Q: I have infrared and UV–Vis spectra of exfoliated boron nitride nanosheets. What must I run to reproduce the two lattice peaks and the gap?

A: Zone-centre phonons for the peaks and, as a first attempt, band energies for the gap. The values to be met are from "Impact of Bi Doping into Boron Nitride Nanosheets on Electronic and Optical Properties Using Theoretical Calculations and Experiments" (2021, doi:10.1186/s11671-021-03542-x).

| quantity, as the paper describes it | measured | unit | conditions | method | source |
| --- | --- | --- | --- | --- | --- |
| infrared mode: A2u, out-of-plane B-N-B bending | 750 | cm⁻¹ | – | FTIR; liquid-phase exfoliated nanosheets | this paper |
| infrared mode: E1u, in-plane B-N stretching | 1365 | cm⁻¹ | – | FTIR; liquid-phase exfoliated nanosheets | this paper |
| gap: optical gap from UV-Vis absorption | ≈5.85 | eV | – | UV-Vis absorption; undoped exfoliated nanosheets, bi/multilayer | this paper |

The two peaks are quoted jointly for bare and Bi-doped sheets; the gap is for bare ones. My model is ideal bulk hexagonal BN with a static lattice. Quantum ESPRESSO 7.5 gave the phonons and the unnamed code the gaps, each the smallest direct one on the k mesh.

Q: Why these levels of theory?

A: For vibrations of stiff B–N bonds, LDA and PBE usually come within a few per cent. The D3 term repairs the layer spacing, which PBE alone hardly holds, and should matter little to motion within a layer. For the gap, LDA, PBE and PBEsol should fall well short and r2SCAN somewhat less. A GW calculation with excitons would suit an absorption edge better, at far greater cost.

| quantity | level | computed | measured | computed − measured | CPU time in min (processor) |
| --- | --- | --- | --- | --- | --- |
| A2u out-of-plane bending mode (cm⁻¹) | LDA (QE, PseudoDojo 0.4.1) | 756.2 | 750 | +6.2 (+0.8 %) | – |
|  | PBE (QE, PseudoDojo 0.4.1) | 751.5 |  | +1.5 (+0.2 %) | – |
|  | PBE-D3BJ TWO-BODY (QE, PseudoDojo 0.4.1) | 749.3 |  | −0.7 (−0.1 %) | – |
| E1u in-plane stretching mode (cm⁻¹) | LDA (QE, PseudoDojo 0.4.1) | 1386.0 | 1365 | +21.0 (+1.5 %) | – |
|  | PBE (QE, PseudoDojo 0.4.1) | 1362.1 |  | −2.9 (−0.2 %) | – |
|  | PBE-D3BJ TWO-BODY (QE, PseudoDojo 0.4.1) | 1359.1 |  | −5.9 (−0.4 %) | – |
| Optical gap (computed Kohn–Sham direct) (eV) | LDA (unnamed code) | 4.52 | ≈5.85 | −1.33 | 0.021 (Xeon) |
|  | PBE (unnamed code) | 4.66 |  | −1.19 | 0.028 (Xeon) |
|  | PBEsol (unnamed code) | 4.60 |  | −1.25 | 0.025 (Xeon) |
|  | r2SCAN (unnamed code) | 5.29 |  | −0.56 | 0.048 (Xeon) |
|  | PBEsol-D4 (unnamed code) | 4.52 |  | −1.33 | 0.51 (Xeon) |

The gap runs took seconds.

Q: How is a phonon run set up?

A: This is the PBE one.

Input:

```
&CONTROL
  calculation = 'scf'
  prefix = 'pwscf'
  outdir = './tmp'
  pseudo_dir = './pseudo'
  tprnfor = .true.
  tstress = .true.
  disk_io = 'low'
/
&SYSTEM
  ibrav = 0
  celldm(1) = 8
  nat = 4
  ntyp = 2
  ecutwfc = 84
  nbnd = 14
  occupations = 'smearing'
  smearing = 'fd'
  degauss = 0.00367493
/
&ELECTRONS
  conv_thr = 8d-10
  electron_maxstep = 120
  mixing_beta = 0.5
/
ATOMIC_SPECIES
B     10.8100 B.upf
N     14.0070 N.upf
CELL_PARAMETERS alat
  0.5914842770079   0.0000000000000   0.0000000000000
 -0.2957421385039   0.5122404098335   0.0000000000000
  0.0000000000000   0.0000000000000   1.5731969987510
ATOMIC_POSITIONS crystal
B      0.3333333333    0.6666666667    0.2500000000
B      0.6666666667    0.3333333333    0.7500000000
N      0.3333333333    0.6666666667    0.7500000000
N      0.6666666667    0.3333333333    0.2500000000
K_POINTS automatic
18 18 6 0 0 0
```

Run as:

```
OMP_NUM_THREADS=1 mpirun -n 4 pw.x -nk 4 -in pw.in > pw.out
OMP_NUM_THREADS=1 mpirun -n 4 pw.x -nk 4 -in scf2.in > scf2.out
OMP_NUM_THREADS=1 mpirun -n 4 ph.x -nk 4 -in ph.in > ph.out
OMP_NUM_THREADS=1 mpirun -n 1 dynmat.x -in dynmat.in > dynmat.out
OMP_NUM_THREADS=1 mpirun -n 1 dynmat.x -in dynmat_lo.in > dynmat_lo.out
```

Output ([...] marks what is left out):

```
This program is part of the open-source Quantum ESPRESSO suite
     for quantum simulation of materials; please cite
         "P. Giannozzi et al., J. Phys.:Condens. Matter 21 395502 (2009);
         "P. Giannozzi et al., J. Phys.:Condens. Matter 29 465901 (2017);
         "P. Giannozzi et al., J. Chem. Phys. 152 154105 (2020);
          URL
     in publications or presentations arising from this work. More details at

     Message from routine setup:
     using ibrav=0 with symmetry is DISCOURAGED, use correct ibrav instead

     K-points division:     npool     =       4
     Subspace diagonalization in iterative solution of the eigenvalue problem:
     a serial algorithm will be used

     G-vector sticks info
     --------------------
     sticks:   dense  smooth     PW     G-vecs:    dense   smooth      PW
[...]

     Number of k-points >= 100: set verbosity='high' to print the bands.

     the Fermi energy is     7.8112 ev

!    total energy              =     -53.63043268 Ry
     estimated scf accuracy    <          1.0E-10 Ry
     smearing contrib. (-TS)   =      -0.00000000 Ry
     internal energy E=F+TS    =     -53.63043268 Ry

     The total energy is F=E-TS. E is the sum of the following terms:
     one-electron contribution =     -16.16087341 Ry
     hartree contribution      =      16.48029907 Ry
     xc contribution           =     -17.34884657 Ry
     ewald contribution        =     -36.60101176 Ry

     convergence has been achieved in  10 iterations

     Forces acting on atoms (cartesian axes, Ry/au):

     atom    1 type  1   force =     0.00000000   -0.00000000   -0.00000000
     atom    2 type  1   force =    -0.00000000    0.00000000    0.00000000
     atom    3 type  2   force =     0.00000000    0.00000000   -0.00000000
     atom    4 type  2   force =     0.00000000   -0.00000000    0.00000000

     Total force =     0.000000     Total SCF correction =     0.000000

     Computing stress (Cartesian axis) and pressure

          total   stress  (Ry/bohr**3)                   (kbar)     P=       29.80
   0.00020847  -0.00000000   0.00000000           30.67       -0.00        0.00
  -0.00000000   0.00020847  -0.00000000           -0.00       30.67       -0.00
   0.00000000   0.00000000   0.00019071            0.00        0.00       28.05

=------------------------------------------------------------------------------=
   JOB DONE.
[...]
```

The settings to check are `ecutwfc`, the 18×18×6 mesh and the typed cell. The smearing term prints as zero, as it should in an insulator. The remark about `ibrav=0` concerns how the lattice is entered; the forces vanish by symmetry as they should. The excerpt shows the ground state, while the frequencies are read from `dynmat.out`, after `ph.x`.

Note the pressure of 29.80 kbar: PBE wants a larger cell. Letting it expand should lower the stretching mode, so the −2.9 cm⁻¹ belongs to this cell as much as to PBE.

The run with dispersion adds a relaxation.

The input, as changes against the previous one (- removed, + added):

```diff
+  vdw_corr = 'grimme-d3'
+  dftd3_version = 4
+  dftd3_threebody = .false.
-  0.5914842770079   0.0000000000000   0.0000000000000
- -0.2957421385039   0.5122404098335   0.0000000000000
-  0.0000000000000   0.0000000000000   1.5731969987510
+  0.5901236741981   0.0000000000000   0.0000000000000
+ -0.2950618370991   0.5110620932419   0.0000000000000
+  0.0000000000000   0.0000000000000   1.5674569556474
-18 18 6 0 0 0
+12 12 4 0 0 0
```

Launched with:

```
OMP_NUM_THREADS=1 mpirun -n 4 pw.x -nk 4 -in pw.in > pw.out
OMP_NUM_THREADS=1 mpirun -n 4 pw.x -nk 4 -in relax.in > relax.out
OMP_NUM_THREADS=1 mpirun -n 4 pw.x -nk 4 -in scf2.in > scf2.out
OMP_NUM_THREADS=1 mpirun -n 1 d3hess.x -in d3hess.in > d3hess.out
OMP_NUM_THREADS=1 mpirun -n 4 ph.x -nk 4 -in ph.in > ph.out
OMP_NUM_THREADS=1 mpirun -n 1 dynmat.x -in dynmat.in > dynmat.out
OMP_NUM_THREADS=1 mpirun -n 1 dynmat.x -in dynmat_lo.in > dynmat_lo.out
```

What it prints ([...] marks what is left out):

```
This program is part of the open-source Quantum ESPRESSO suite
     for quantum simulation of materials; please cite
         "P. Giannozzi et al., J. Phys.:Condens. Matter 21 395502 (2009);
         "P. Giannozzi et al., J. Phys.:Condens. Matter 29 465901 (2017);
         "P. Giannozzi et al., J. Chem. Phys. 152 154105 (2020);
          URL
     in publications or presentations arising from this work. More details at

     Message from routine setup:
     using ibrav=0 with symmetry is DISCOURAGED, use correct ibrav instead

     K-points division:     npool     =       4
     Subspace diagonalization in iterative solution of the eigenvalue problem:
     a serial algorithm will be used

     G-vector sticks info
     --------------------
     sticks:   dense  smooth     PW     G-vecs:    dense   smooth      PW
[...]

     the Fermi energy is     8.1135 ev

!    total energy              =     -53.67165166 Ry
     estimated scf accuracy    <          1.3E-10 Ry
     smearing contrib. (-TS)   =      -0.00000000 Ry
     internal energy E=F+TS    =     -53.67165166 Ry

     The total energy is F=E-TS. E is the sum of the following terms:
     one-electron contribution =     -15.93329819 Ry
     hartree contribution      =      16.41534045 Ry
     xc contribution           =     -17.36770452 Ry
     ewald contribution        =     -36.74426616 Ry
     DFT-D3 Dispersion         =      -0.04172324 Ry

     convergence has been achieved in  10 iterations

     Forces acting on atoms (cartesian axes, Ry/au):

     atom    1 type  1   force =     0.00000000   -0.00000000   -0.00000000
     atom    2 type  1   force =    -0.00000000    0.00000000   -0.00000000
     atom    3 type  2   force =     0.00000000    0.00000000   -0.00000000
     atom    4 type  2   force =    -0.00000000   -0.00000000    0.00000000

     Total force =     0.000000     Total SCF correction =     0.000000

     Computing stress (Cartesian axis) and pressure

          total   stress  (Ry/bohr**3)                   (kbar)     P=       19.98
   0.00020877   0.00000000   0.00000000           30.71        0.00        0.00
   0.00000000   0.00020877   0.00000000            0.00       30.71        0.00
   0.00000000  -0.00000000  -0.00001004            0.00       -0.00       -1.48

=------------------------------------------------------------------------------=
   JOB DONE.
[...]
```

The printed 19.98 kbar belongs to the typed, measured cell. The relaxation then takes ten steps and ends at 0.0 GPa, so I take the modes to be those of the relaxed cell.

Q: The stretching peak agrees within 2 %. Which functional wins?

A: None. Anharmonicity typically lowers such a mode by 1 to 3 %, roughly 10 to 40 cm⁻¹, and these harmonic runs leave that out. A perfect harmonic result would therefore lie above 1365 cm⁻¹, where LDA lies, while the two PBE results are slightly low. But LDA was run at its own cell, about 3 % smaller in volume than the measured one, and shorter bonds push the mode up. The meshes differ too.

Q: Could my peak be the longitudinal mode?

A: Hardly. The paper cites calculated energies of 169.4 and 199.6 meV for the two branches, some 240 cm⁻¹ apart. It exchanges the words "longitudinal" and "transverse" there; the lower one, on which your peak falls, is transverse, and that is what I computed.

Q: And the bending peak, which is almost exact?

A: I trust that one less. From memory, older work on bulk crystals puts this mode at about 780 cm⁻¹ and later work nearer 760, roughly; the 96.4 meV that the paper cites from theory is also about 780. Against the higher value all three levels would be 3 to 4 % low, against the lower one less than 2 %, and anharmonicity would probably widen the miss.

Thinness doesn't explain a peak at 750 cm⁻¹ either: in a thin sheet the field of the out-of-plane dipoles should raise this mode above the bulk transverse value. A calibration error is unlikely, since the stretching peak is where one expects it. The stated wavenumber accuracy of ±0.01 cm⁻¹ describes the spectrometer, not the position of a broad band. Oxidation is conceivable, as the spectra also show N–B–O and O–H bands, but I can't show that it shifts this peak. A phonon run on a few-layer slab and a spectrum of a bulk reference would help.

The assignment itself is sound, although the paper's conclusion swaps the bending and stretching labels.

Q: The authors say that their calculated gap agrees with experiment. Yours doesn't.

A: The numbers are nearly the same; the judgement differs. Their PBE calculation, for a monolayer with spin–orbit coupling, gives 4.69 eV, and my bulk PBE gives 4.66 eV. They regard 4.69 eV as consistent with the measured 5.85 eV, but the difference is 1.16 eV. Nor should PBE be credited with the 4.65 eV measured after Bi doping, which is a different material.

Q: Could the cell or the settings be at fault?

A: Not for an error of this size. PBEsol gives 4.60 eV at the measured cell and PBEsol-D4 gives 4.52 eV at its own; D4 doesn't act on the bands directly, so the cell accounts for 0.08 eV. The LDA run warns that its SCF threshold is looser than advised for a printed stress, which touches its pressure and not its gap. The settings do differ: LDA had fixed occupations where the others had a slight smearing, and r2SCAN had a cutoff of 500 eV against 420 eV. In a wide-gap insulator I'd expect neither to move the gap by tenths of an eV. All levels also share PAW datasets generated with PBE, which adds some uncertainty to the r2SCAN value.

What the model omits makes matters worse. Excitons and lattice vibrations each lower the measured edge, probably by some tenths of an eV, so the static band gap should lie above 5.85 eV. The true shortfall is then larger than the table shows, for r2SCAN as well.

Q: How firm is 5.85 eV?

A: Only moderately. It comes from a Tauc plot that assumes a direct transition, whereas bulk BN is generally held to be indirect. The absorption maximum, near 200 nm or 6.2 eV, sits at the end of the scan and may be cut off. The emission near 2.7 eV points to defect states, not to the band gap.

The paper cites 5.2–5.4 eV for bulk and 5.56–5.92 eV for few-layer sheets, and the authors infer from these ranges that their sheets have two or more layers, so the gap is no independent check of thickness. r2SCAN, at 5.29 eV, would match the first range, with the others 0.5 to 0.9 eV low; all five miss the second. The usual bulk optical gap, as I recall it, is about 6.0 eV, so I wouldn't count that match as a success.

Q: Your verdict?

A: Both infrared peaks are met within 2 % at all three levels, which is too close to rank them, and the near-exact match in bending may be partly luck. The gap is not reproduced: r2SCAN falls 0.56 eV short and the other four levels 1.19 to 1.33 eV.
